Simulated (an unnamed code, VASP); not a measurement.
**Cross-check of HfO2 between VASP and the unnamed code**

One calculation is typed for both programs; each brings its own data sets. How far apart do they land? The cell is taken from a series of runs on this material, whose earlier steps may have relaxed, scaled, displaced or heated it; both programs get it as it stands.

Calculated with the unnamed code; plane waves, with VASP 6.6.1 beside it; PBE.

### 1. Set-up

The structure is tetragonal, space group P4_2/nmc (No. 137). Conventional cell: a = 3.507 Å, b = 3.507 Å, c = 5.008 Å, α = 90.00°, β = 90.00°, γ = 90.00°. O has 4 Hf at 2.06 to 2.26 Å nearest. Nearest to Hf lie 8 O at 2.06 to 2.26 Å. Farther neighbours and most contacts between anions are not listed.

Coordinates:

```xyz
6
Lattice="3.5065 0.0000 0.0000 0.0000 3.5065 0.0000 0.0000 0.0000 5.0079" Properties=species:S:1:pos:R:3 pbc="T T T"
O     3.5065    1.7533    3.5891
O     1.7533    0.0000    3.9227
O     1.7533    0.0000    1.4187
O     3.5065    1.7533    1.0852
Hf    1.7533    1.7533    2.5039
Hf    3.5065    0.0000    0.0000
```

### 2. VASP: zone-centre phonons, PBE

Second derivatives magnify differences that forces hide, and they need a tight electronic threshold.

Lines of VASP's logs that name or quote its potential files are left out.

The input, INCAR:

```
SYSTEM = HfO2
PREC = Accurate
ENCUT = 600
EDIFF = 1E-08
NELM = 120
ISMEAR = 0
SIGMA = 0.01
LREAL = .FALSE.
ALGO = Normal
GGA = PE
NBANDS = 28
LASPH = .TRUE.
LORBIT = 11
LWAVE = .FALSE.
LCHARG = .FALSE.
ISIF = 2
IBRION = 8
LEPSILON = .TRUE.
GGA_COMPAT = .FALSE.
EFERMI = MIDGAP
KPAR = 2
```

The input, POSCAR:

```
HfO2
1.0
    3.5065497360      0.0000000000      0.0000000000
    0.0000000000      3.5065497360      0.0000000000
    0.0000000000      0.0000000000      5.0078686849
O Hf
4 2
Direct
    1.0000000000      0.5000000000      0.7166961188
    0.5000000000      0.0000000000      0.7833038812
    0.5000000000      0.0000000000      0.2833038812
    1.0000000000      0.5000000000      0.2166961188
    0.5000000000      0.5000000000      0.5000000000
    1.0000000000      0.0000000000      0.0000000000
```

The input, KPOINTS:

```
Automatic mesh
0
Gamma
8 8 4
0 0 0
```

PAW data sets: O and Hf_pv (PBE family, release 64).

On the command line:

```sh
mpirun -np 2 vasp_std
```

Numbers of over 12 decimals in the logs are rounded to 6 here.

Log:

```text
[banner, memory and clock lines left out]
running    2 mpi-ranks, on    1 nodes
 distrk:  each k-point on    1 cores,    2 groups
 distr:  one band on    1 cores,    1 groups

 POSCAR found type information on POSCAR O Hf
 POSCAR found :  2 types and       6 ions
 LDA part: xc-table for (Slater+PW92), standard interpolation
 POSCAR, INCAR and KPOINTS ok, starting setup
 FFT: planning ... GRIDC
 FFT: planning ... GRID_SOFT
 FFT: planning ... GRID
 WAVECAR not read
 entering main loop
       N       E                     dE             d eps       ncg     rms          rms(c)
DAV:   1     0.278929471050E+03    0.27893E+03   -0.27768E+04  2520   0.177E+03
DAV:   2    -0.576114294964E+02   -0.33654E+03   -0.32744E+03  3228   0.411E+02
DAV:   3    -0.713802020112E+02   -0.13769E+02   -0.13728E+02  2988   0.766E+01
DAV:   4    -0.715087713757E+02   -0.12857E+00   -0.12850E+00  3268   0.815E+00
DAV:   5    -0.715097658813E+02   -0.99451E-03   -0.99439E-03  3092   0.676E-01    0.799E+01
DAV:   6    -0.605110336234E+02    0.10999E+02   -0.55896E+01  2824   0.425E+01    0.663E+01
DAV:   7    -0.603973205634E+02    0.11371E+00   -0.21874E+00  3092   0.102E+01    0.373E+01
DAV:   8    -0.603930868098E+02    0.42338E-02   -0.17787E-01  3088   0.357E+00    0.632E+00
DAV:   9    -0.603788221775E+02    0.14265E-01   -0.57770E-02  2844   0.163E+00    0.255E+00
DAV:  10    -0.603784088398E+02    0.41334E-03   -0.68551E-03  3100   0.559E-01    0.178E-01
DAV:  11    -0.603784504084E+02   -0.41569E-04   -0.48730E-04  3084   0.146E-01    0.173E-01
DAV:  12    -0.603784775754E+02   -0.27167E-04   -0.62991E-05  3172   0.476E-02    0.142E-01
DAV:  13    -0.603784798536E+02   -0.22781E-05   -0.26166E-06  2972   0.116E-02    0.561E-03
DAV:  14    -0.603784802777E+02   -0.42416E-06   -0.27947E-07  3060   0.332E-03    0.752E-03
DAV:  15    -0.603784802330E+02    0.44789E-07   -0.82790E-08  3116   0.169E-03    0.203E-04
DAV:  16    -0.603784802540E+02   -0.20997E-07   -0.15903E-09  1776   0.301E-04    0.292E-04
DAV:  17    -0.603784802538E+02    0.17826E-09   -0.43798E-10  1684   0.142E-04
   1 F= -.60378480E+02 E0= -.60378480E+02  d E =0.000000E+00
 Linear response reoptimize wavefunctions to high precision
DAV:   1    -0.603784802500E+02    0.38194E-08   -0.75847E-11  1676   0.641E-05
DAV:   2    -0.603784802500E+02   -0.45475E-10   -0.10363E-11  1620   0.235E-05
 Linear response G [H, r] |phi>, progress :
  Direction:   1
       N       E                     dE             d eps       ncg     rms
RMM:   1    -0.187949185594E+03   -0.18795E+03    0.12999E+03  3718   0.229E+02
RMM:   2    -0.180253330736E+03    0.76959E+01   -0.64417E+01  4037   0.398E+01
RMM:   3    -0.180855441832E+03   -0.60211E+00   -0.47680E+00  4738   0.667E+00
RMM:   4    -0.180865188608E+03   -0.97468E-02   -0.24919E-01  5043   0.141E+00
RMM:   5    -0.180865113094E+03    0.75514E-04   -0.18417E-02  4933   0.338E-01
RMM:   6    -0.180865209650E+03   -0.96556E-04   -0.14741E-03  5061   0.820E-02
RMM:   7    -0.180865199091E+03    0.10559E-04   -0.16624E-04  5017   0.255E-02
RMM:   8    -0.180865201824E+03   -0.27331E-05    0.73379E-06  4743   0.111E-02
RMM:   9    -0.180865198367E+03    0.34573E-05    0.54635E-04  4409   0.811E-03
RMM:  10    -0.180865209339E+03   -0.10972E-04   -0.17884E-04  4356   0.723E-03
RMM:  11    -0.180865213024E+03   -0.36856E-05   -0.25348E-04  4013   0.705E-03
RMM:  12    -0.180865200370E+03    0.12654E-04   -0.21450E-05  3708   0.696E-03
RMM:  13    -0.180865199840E+03    0.53036E-06    0.12306E-04  3539   0.695E-03
 Linear response G [H, r] |phi>, progress :
  Direction:   2
       N       E                     dE             d eps       ncg     rms
RMM:   1    -0.184722821799E+03   -0.18472E+03    0.15750E+03  3725   0.236E+02
RMM:   2    -0.174822729333E+03    0.99001E+01   -0.76231E+01  4061   0.426E+01
RMM:   3    -0.175471897771E+03   -0.64917E+00   -0.49403E+00  4713   0.732E+00
RMM:   4    -0.175496799115E+03   -0.24901E-01   -0.31133E-01  5052   0.161E+00
RMM:   5    -0.175497195293E+03   -0.39618E-03   -0.24667E-02  4923   0.392E-01
RMM:   6    -0.175497308427E+03   -0.11313E-03   -0.23247E-03  5079   0.984E-02
RMM:   7    -0.175497309817E+03   -0.13896E-05   -0.44107E-04  5032   0.319E-02
RMM:   8    -0.175497324508E+03   -0.14692E-04    0.14894E-03  4804   0.142E-02
RMM:   9    -0.175497307981E+03    0.16528E-04   -0.75827E-04  4521   0.108E-02
RMM:  10    -0.175497320721E+03   -0.12740E-04   -0.13164E-03  4369   0.988E-03
RMM:  11    -0.175497300381E+03    0.20341E-04   -0.70875E-05  4147   0.963E-03
RMM:  12    -0.175497311123E+03   -0.10742E-04   -0.29076E-04  3742   0.957E-03
RMM:  13    -0.175497309538E+03    0.15854E-05   -0.23679E-04  3535   0.954E-03
 Linear response G [H, r] |phi>, progress :
  Direction:   3
       N       E                     dE             d eps       ncg     rms
RMM:   1    -0.185082716889E+03   -0.18508E+03    0.13744E+03  3927   0.227E+02
[...]
RMM:   1    -0.381015328530E+00   -0.38102E+00    0.28302E-01 10671   0.333E+00
RMM:   2    -0.368759253855E+00    0.12256E-01   -0.15806E-02  8164   0.596E-01    0.112E+00
RMM:   3    -0.370537774351E+00   -0.17785E-02   -0.17634E-03  8022   0.202E-01    0.627E-01
RMM:   4    -0.373157418336E+00   -0.26196E-02   -0.10520E-03  7494   0.175E-01    0.602E-02
[...]
Linear response progress:
  Degree of freedom:   3/  5
       N       E                     dE             d eps       ncg     rms          rms(c)
RMM:   1    -0.388164675156E+00   -0.38816E+00    0.25111E-01  8666   0.321E+00
RMM:   2    -0.376115623242E+00    0.12049E-01   -0.16146E-02  6743   0.607E-01    0.103E+00
RMM:   3    -0.377540572450E+00   -0.14249E-02   -0.20508E-03  6689   0.202E-01    0.551E-01
RMM:   4    -0.379718506106E+00   -0.21779E-02   -0.13043E-03  6691   0.165E-01    0.843E-02
RMM:   5    -0.379685473355E+00    0.33033E-04   -0.10725E-04  6878   0.416E-02    0.260E-02
RMM:   6    -0.379717928509E+00   -0.32455E-04   -0.78136E-06  7256   0.805E-03    0.130E-02
RMM:   7    -0.379708564294E+00    0.93642E-05    0.12846E-06  7192   0.450E-03    0.555E-03
RMM:   8    -0.379688463027E+00    0.20101E-04    0.87607E-07  7023   0.234E-03    0.197E-03
RMM:   9    -0.379694341465E+00   -0.58784E-05   -0.26082E-07  7549   0.741E-04    0.587E-04
RMM:  10    -0.379698620653E+00   -0.42792E-05    0.72447E-08  6927   0.430E-04    0.114E-04
RMM:  11    -0.379698481133E+00    0.13952E-06   -0.27380E-07  7710   0.236E-04    0.784E-05
RMM:  12    -0.379698489119E+00   -0.79866E-08   -0.23159E-07  7878   0.198E-04    0.282E-05
RMM:  13    -0.379698487509E+00    0.16108E-08    0.10711E-07  8334   0.184E-04    0.190E-05
RMM:  14    -0.379698504410E+00   -0.16902E-07    0.14595E-07  7653   0.182E-04    0.504E-06
RMM:  15    -0.379698503105E+00    0.13050E-08    0.18660E-07  7518   0.180E-04    0.889E-07
RMM:  16    -0.379698503139E+00   -0.33344E-10    0.12674E-07  5922   0.179E-04    0.952E-07
RMM:  17    -0.379698503977E+00   -0.83871E-09    0.16515E-07  5399   0.179E-04    0.109E-07
RMM:  18    -0.379698504376E+00   -0.39880E-09    0.12907E-07  5205   0.179E-04    0.799E-08
 first order change of Fermi-energy   0.22701E+00
 force on displaced ion       1 direction 3 :   0.000   0.000 -15.951
 Born effective charge ion    1 direction 3 :   0.000   0.000  -2.581
 Linear response progress:
  Degree of freedom:   4/  5
       N       E                     dE             d eps       ncg     rms          rms(c)
RMM:   1    -0.237536618966E+00   -0.23754E+00    0.23782E+00  6227   0.854E+00
RMM:   2    -0.230229295090E+00    0.73073E-02   -0.37380E-02  7599   0.105E+00    0.979E-01
RMM:   3    -0.229632901936E+00    0.59639E-03   -0.11840E-03  8618   0.155E-01    0.574E-01
RMM:   4    -0.228785180112E+00    0.84772E-03   -0.25453E-04  9694   0.821E-02    0.142E-01
RMM:   5    -0.228580080604E+00    0.20510E-03   -0.20012E-05 10208   0.237E-02    0.227E-02
RMM:   6    -0.228597809770E+00   -0.17729E-04   -0.32966E-06  9873   0.996E-03    0.194E-02
RMM:   7    -0.228591506857E+00    0.63029E-05   -0.13137E-06 10594   0.292E-03    0.107E-02
RMM:   8    -0.228583747694E+00    0.77592E-05   -0.32217E-06  9714   0.154E-03    0.710E-04
RMM:   9    -0.228584016248E+00   -0.26855E-06   -0.39629E-06 10663   0.581E-04    0.463E-04
RMM:  10    -0.228583989589E+00    0.26659E-07   -0.17821E-06 10590   0.361E-04    0.352E-05
RMM:  11    -0.228584098242E+00   -0.10865E-06   -0.10872E-06 10914   0.262E-04    0.115E-04
RMM:  12    -0.228584087937E+00    0.10305E-07   -0.63031E-07 11006   0.223E-04    0.682E-05
RMM:  13    -0.228584115535E+00   -0.27599E-07   -0.48527E-07 10750   0.204E-04    0.338E-05
RMM:  14    -0.228584112957E+00    0.25783E-08   -0.32913E-07 10567   0.195E-04    0.123E-05
RMM:  15    -0.228584111217E+00    0.17402E-08   -0.16896E-07  9568   0.191E-04    0.911E-06
RMM:  16    -0.228584111977E+00   -0.76060E-09   -0.22699E-07  8968   0.189E-04    0.278E-06
RMM:  17    -0.228584114094E+00   -0.21163E-08   -0.18193E-07  8768   0.188E-04    0.251E-07
RMM:  18    -0.228584111896E+00    0.21972E-08   -0.20678E-07  8322   0.187E-04    0.845E-07
RMM:  19    -0.228584113054E+00   -0.11572E-08   -0.96958E-08  8258   0.187E-04    0.593E-07
 first order change of Fermi-energy  -0.46357E-04
 force on displaced ion       5 direction 1 : -11.474   0.000  -0.001
 Born effective charge ion    5 direction 1 :   5.518   0.000  -0.000
 Linear response progress:
  Degree of freedom:   5/  5
       N       E                     dE             d eps       ncg     rms          rms(c)
RMM:   1    -0.260298093835E+00   -0.26030E+00    0.23756E+00  5473   0.855E+00
RMM:   2    -0.249374076821E+00    0.10924E-01   -0.41043E-02  6365   0.115E+00    0.885E-01
RMM:   3    -0.248148078179E+00    0.12260E-02   -0.29631E-03  7525   0.219E-01    0.560E-01
RMM:   4    -0.247030267756E+00    0.11178E-02   -0.88990E-04  7306   0.180E-01    0.191E-01
RMM:   5    -0.246793914285E+00    0.23635E-03   -0.22681E-04  8757   0.546E-02    0.362E-02
RMM:   6    -0.246854555139E+00   -0.60641E-04   -0.27076E-05  7604   0.218E-02    0.240E-02
RMM:   7    -0.246868499550E+00   -0.13944E-04   -0.30988E-06  8719   0.586E-03    0.224E-02
RMM:   8    -0.246870119686E+00   -0.16201E-05   -0.10692E-06  7290   0.399E-03    0.309E-03
RMM:   9    -0.246874919592E+00   -0.47999E-05   -0.70748E-06  7791   0.209E-03    0.105E-03
RMM:  10    -0.246875373611E+00   -0.45402E-06   -0.24310E-06  8067   0.738E-04    0.460E-04
RMM:  11    -0.246875282811E+00    0.90801E-07   -0.12348E-06  8506   0.366E-04    0.295E-04
RMM:  12    -0.246875649185E+00   -0.36637E-06   -0.76214E-07  7669   0.374E-04    0.202E-04
RMM:  13    -0.246875672585E+00   -0.23400E-07    0.87140E-08  8981   0.269E-04    0.802E-05
RMM:  14    -0.246875694879E+00   -0.22294E-07   -0.62435E-07  8689   0.240E-04    0.306E-05
[...]
RMM:  18    -0.246875701145E+00   -0.49845E-08   -0.71958E-07  7655   0.226E-04    0.392E-07
RMM:  19    -0.246875694057E+00    0.70880E-08   -0.19305E-07  7401   0.226E-04    0.941E-07
RMM:  20    -0.246875699674E+00   -0.56175E-08   -0.66100E-07  6400   0.226E-04    0.490E-07
RMM:  21    -0.246875696094E+00    0.35799E-08   -0.22112E-07  6295   0.226E-04    0.423E-07
RMM:  22    -0.246875700862E+00   -0.47677E-08   -0.61797E-07  6264   0.226E-04    0.311E-07
RMM:  23    -0.246875695617E+00    0.52447E-08   -0.19659E-07  6291   0.226E-04    0.353E-07
RMM:  24    -0.246875702056E+00   -0.64387E-08   -0.61146E-07  6303   0.226E-04    0.296E-07
RMM:  25    -0.246875695467E+00    0.65889E-08   -0.16265E-07  6337   0.226E-04    0.336E-07
 first order change of Fermi-energy  -0.89831E-04
 force on displaced ion       5 direction 3 :   0.000   0.000 -29.140
 Born effective charge ion    5 direction 3 :   0.000   0.000   5.156
 Born effective charges drift removed
 Linear response finished
```

(Part 1 of 3 ends here.)

[Lines on the potential files, build, host, timing and source positions are cut from VASP's logs without a mark.]

[Logs are printed without paths, hosts, clocks, repeated set-up lines and the standing remarks that a program may print on its own settings, such as how far it seeks lower states.]

[Hosts, paths, dates, database ids (printed as entryN), source tags and the programs' standing remarks are cut or masked in the printed files.]

[VASP runs that did not converge can be left out without a line of their own.]
